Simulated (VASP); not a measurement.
# ZnCd2Pt4 in VASP: further runs, part 2 of 2

VASP 6.6.1. The steps go on from the part before.

## (3) Density of states, LDA+U

Input file POSCAR:

```
ZnCd2Pt4
1.0
    2.9000000000      0.0000000000      0.0000000000
    0.0000000000      2.9000000000      0.0000000000
    0.0000000000      0.0000000000     26.1496000000
Pt Cd Zn
4 2 1
Direct
    0.5000000000      0.5000000000      0.2868112705
    0.5000000000      0.5000000000      0.4363202496
    0.5000000000      0.5000000000      0.5636797504
    0.5000000000      0.5000000000      0.7131887295
    0.0000000000      0.0000000000      0.3615657601
    0.0000000000      0.0000000000      0.6384342399
    0.0000000000      0.0000000000      0.5000000000
```

Input file INCAR.step1:

```
PREC     = Accurate       # precision mode
ENCUT    = 520            # plane-wave cutoff, eV
EDIFF    = 1E-6           # SCF threshold, eV
ISMEAR   = -1             # smearing method
SIGMA    = 0.05           # smearing width, eV
LREAL    = False          # projectors in reciprocal space
LASPH    = True           # aspherical terms in the spheres
NELM     = 100            # most SCF steps
ALGO     = Normal         # electronic algorithm
ISIF     = 2              # what is computed and relaxed
LWAVE    = False          # write WAVECAR
LCHARG   = True           # write CHGCAR
LMAXMIX  = 4              # l up to which the mixer works
LDAU     = True           # DFT+U
LDAUTYPE = 2            
LDAUL    = 2 -1 -1        # shell
LDAUU    = 4 0 0          # U, eV
LDAUJ    = 0 0 0        
LDAUPRINT= 1            
LDIPOL   = True         
IDIPOL   = 3            
DIPOL    = 0.5 0.5 0.500
```

Input file KPOINTS.step1:

```
regular mesh
0
Gamma
  7 7 1
```

Input file INCAR.step2:

```
PREC     = Accurate       # precision mode
ENCUT    = 520            # plane-wave cutoff, eV
EDIFF    = 1E-6           # SCF threshold, eV
ISMEAR   = -5             # smearing method
SIGMA    = 0.05           # smearing width, eV
LREAL    = False          # projectors in reciprocal space
LASPH    = True           # aspherical terms in the spheres
NELM     = 100            # most SCF steps
ALGO     = Normal         # electronic algorithm
ISIF     = 2              # what is computed and relaxed
LWAVE    = False          # write WAVECAR
LCHARG   = False          # write CHGCAR
LMAXMIX  = 4              # l up to which the mixer works
LDAU     = True           # DFT+U
LDAUTYPE = 2            
LDAUL    = 2 -1 -1        # shell
LDAUU    = 4 0 0          # U, eV
LDAUJ    = 0 0 0        
LDAUPRINT= 1            
LDIPOL   = True         
IDIPOL   = 3            
DIPOL    = 0.5 0.5 0.500
LORBIT   = 11             # projections on sites
NEDOS    = 2001           # points of the DOS
ICHARG   = 11             # starting density
```

Input file KPOINTS.step2:

```
regular mesh
0
Gamma
  11 11 1
```

Potentials or basis: VASP PAW LDA potentials, release 64 (Pt, Cd, Zn).

Run with:

```console
$ cat potpaw_LDA.64/Pt/POTCAR potpaw_LDA.64/Cd/POTCAR potpaw_LDA.64/Zn/POTCAR > POTCAR
$ cp INCAR.step1 INCAR
$ cp KPOINTS.step1 KPOINTS
$ mpirun -np 1 vasp_std > vasp.out
$ cp INCAR.step2 INCAR
$ cp KPOINTS.step2 KPOINTS
$ mpirun -np 1 vasp_std > vasp.out
```

Run time: 2.5 min. Hardware: 1 thread of Intel Xeon 6975P-C (Granite Rapids), shared host; peak memory 0.35 GiB.

The run converged. Its results:

```yaml
Valence_electrons_inside_the_program's_atomic_spheres: Pt 9.36, 9.59; Cd 10.38; Zn 10.83
```

Levels at points of the mesh, in eV from the Fermi level:
```tsv
k point	band 37	band 38	band 39	band 40	band 41	band 42
(0.00, 0.00, 0.00)	-1.27	-1.27	-0.70	-0.70	0.27	1.48
```

States per cell in windows of 1 eV (zero at the Fermi level; states under -8 eV left out):
| from (eV) | total | Zn7_d | Pt2_d | Pt3_d | Pt1_d | Pt4_d | Cd5_d |
| --- | --- | --- | --- | --- | --- | --- | --- |
| -8.0 | 10.68 | 4.23 | 0.24 | 0.24 | 0.04 | 0.04 | 2.23 |
| -7.0 | 6.58 | 4.60 | 0.22 | 0.22 | 0.02 | 0.02 | 0.09 |
| -6.0 | 3.04 | 0.37 | 0.49 | 0.49 | 0.07 | 0.07 | 0.08 |
| -5.0 | 5.83 | 0.27 | 1.55 | 1.55 | 0.40 | 0.40 | 0.10 |
| -4.0 | 9.52 | 0.24 | 1.96 | 1.96 | 1.62 | 1.62 | 0.12 |
| -3.0 | 11.61 | 0.18 | 2.51 | 2.51 | 2.39 | 2.39 | 0.13 |
| -2.0 | 10.49 | 0.07 | 1.16 | 1.16 | 3.24 | 3.24 | 0.11 |
| -1.0 | 2.82 | 0.02 | 0.24 | 0.24 | 0.63 | 0.63 | 0.03 |
| 0.0 | 1.99 | 0.02 | 0.14 | 0.14 | 0.27 | 0.27 | 0.02 |
| 1.0 | 2.20 | 0.02 | 0.23 | 0.23 | 0.15 | 0.15 | 0.02 |
| 2.0 | 2.02 | 0.02 | 0.16 | 0.16 | 0.11 | 0.11 | 0.02 |
| 3.0 | 2.03 | 0.02 | 0.11 | 0.11 | 0.11 | 0.11 | 0.03 |
| 4.0 | 2.77 | 0.03 | 0.13 | 0.13 | 0.13 | 0.13 | 0.04 |
| 5.0 | 2.09 | 0.03 | 0.09 | 0.09 | 0.06 | 0.06 | 0.03 |
| 6.0 | 0.96 | 0.01 | 0.03 | 0.03 | 0.02 | 0.02 | 0.01 |

Eigenvalues of the final occupation matrices:
| site | spin | trace | eigenvalues |
| --- | --- | --- | --- |
| site 1 d | 1 | 4.28 | 0.74 0.87 0.88 0.88 0.90 |
| site 1 d | 2 | 4.28 | 0.74 0.87 0.88 0.88 0.90 |
| site 2 d | 1 | 4.32 | 0.82 0.87 0.87 0.87 0.90 |
| site 2 d | 2 | 4.32 | 0.82 0.87 0.87 0.87 0.90 |
| site 3 d | 1 | 4.32 | 0.82 0.87 0.87 0.87 0.90 |
| site 3 d | 2 | 4.32 | 0.82 0.87 0.87 0.87 0.90 |
| site 4 d | 1 | 4.28 | 0.74 0.87 0.88 0.88 0.90 |
| site 4 d | 2 | 4.28 | 0.74 0.87 0.88 0.88 0.90 |

Caveat: U without spin polarisation on a metal has little footing; the U is typed as a test and isn't derived for this compound. Spin-orbit coupling is left out, which matters for the levels of Pt.

## (4) Density of states, LDA+U

POSCAR is that of step 3.

Changes to INCAR.step1 since step 3:

```diff
@@ -16,3 +16,3 @@
 LDAUL    = 2 -1 -1        # shell
-LDAUU    = 4 0 0          # U, eV
+LDAUU    = 5 0 0          # U, eV
 LDAUJ    = 0 0 0
```

KPOINTS.step1 is that of step 3.

Changes to INCAR.step2 since step 3:

```diff
@@ -16,3 +16,3 @@
 LDAUL    = 2 -1 -1        # shell
-LDAUU    = 4 0 0          # U, eV
+LDAUU    = 5 0 0          # U, eV
 LDAUJ    = 0 0 0
```

KPOINTS.step2 is that of step 3.

Run with:

```console
$ cat potpaw_LDA.64/Pt/POTCAR potpaw_LDA.64/Cd/POTCAR potpaw_LDA.64/Zn/POTCAR > POTCAR
$ cp INCAR.step1 INCAR
$ cp KPOINTS.step1 KPOINTS
$ mpirun -np 1 vasp_std > vasp.out
$ cp INCAR.step2 INCAR
$ cp KPOINTS.step2 KPOINTS
$ mpirun -np 1 vasp_std > vasp.out
```

Wall time 2.9 min (1 thread of Intel Xeon 6975P-C (Granite Rapids), shared host); peak memory 0.35 GiB.

Results (log left out):

```yaml
Valence_electrons_inside_the_program's_atomic_spheres: Pt 9.44, 9.69; Cd 10.37; Zn 10.82
```

Levels at points of the mesh, in eV from the Fermi level:
| k point | band 35 | band 36 | band 37 | band 38 | band 39 | band 40 | band 41 | band 42 | band 43 | band 44 |
| --- | --- | --- | --- | --- | --- | --- | --- | --- | --- | --- |
| (0.00, 0.00, 0.00) | -1.49 | -1.49 | -1.47 | -1.47 | -0.92 | -0.92 | 0.32 | 1.57 | 2.77 | 5.83 |

States per cell in windows of 1 eV (zero at the Fermi level; states under -8 eV left out):
| from (eV) | total | Zn7_d | Pt1_d | Pt4_d | Pt2_d | Pt3_d | Cd5_d |
| --- | --- | --- | --- | --- | --- | --- | --- |
| -8.0 | 8.67 | 3.72 | 0.02 | 0.02 | 0.23 | 0.23 | 1.59 |
| -7.0 | 6.34 | 4.44 | 0.02 | 0.02 | 0.25 | 0.25 | 0.09 |
| -6.0 | 3.16 | 0.39 | 0.07 | 0.07 | 0.56 | 0.56 | 0.08 |
| -5.0 | 6.30 | 0.30 | 0.48 | 0.48 | 1.70 | 1.70 | 0.11 |
| -4.0 | 10.13 | 0.24 | 1.89 | 1.89 | 2.06 | 2.06 | 0.13 |
| -3.0 | 11.96 | 0.20 | 2.52 | 2.52 | 2.58 | 2.58 | 0.15 |
| -2.0 | 9.49 | 0.05 | 3.17 | 3.17 | 0.80 | 0.80 | 0.10 |
| -1.0 | 2.30 | 0.02 | 0.44 | 0.44 | 0.20 | 0.20 | 0.03 |
| 0.0 | 2.04 | 0.02 | 0.23 | 0.23 | 0.14 | 0.14 | 0.02 |
| 1.0 | 2.16 | 0.02 | 0.14 | 0.14 | 0.21 | 0.21 | 0.02 |
| 2.0 | 1.89 | 0.02 | 0.09 | 0.09 | 0.14 | 0.14 | 0.02 |
| 3.0 | 1.92 | 0.02 | 0.09 | 0.09 | 0.10 | 0.10 | 0.02 |
| 4.0 | 2.66 | 0.03 | 0.13 | 0.13 | 0.12 | 0.12 | 0.03 |
| 5.0 | 2.26 | 0.04 | 0.06 | 0.06 | 0.09 | 0.09 | 0.03 |
| 6.0 | 1.07 | 0.01 | 0.02 | 0.02 | 0.03 | 0.03 | 0.01 |

Eigenvalues of the final occupation matrices:
```csv
site,spin,trace,eigenvalues
site 1 d,1,4.33,0.74 0.88 0.90 0.90 0.91
site 1 d,2,4.33,0.74 0.88 0.90 0.90 0.91
site 2 d,1,4.38,0.84 0.88 0.88 0.88 0.91
site 2 d,2,4.38,0.84 0.88 0.88 0.88 0.91
site 3 d,1,4.38,0.84 0.88 0.88 0.88 0.91
site 3 d,2,4.38,0.84 0.88 0.88 0.88 0.91
site 4 d,1,4.33,0.74 0.88 0.90 0.90 0.91
site 4 d,2,4.33,0.74 0.88 0.90 0.90 0.91
```

Caveat: U without spin polarisation on a metal has little footing; the U is typed as a test and isn't derived for this compound. The run has no spin-orbit coupling, so splittings on Pt are missing.
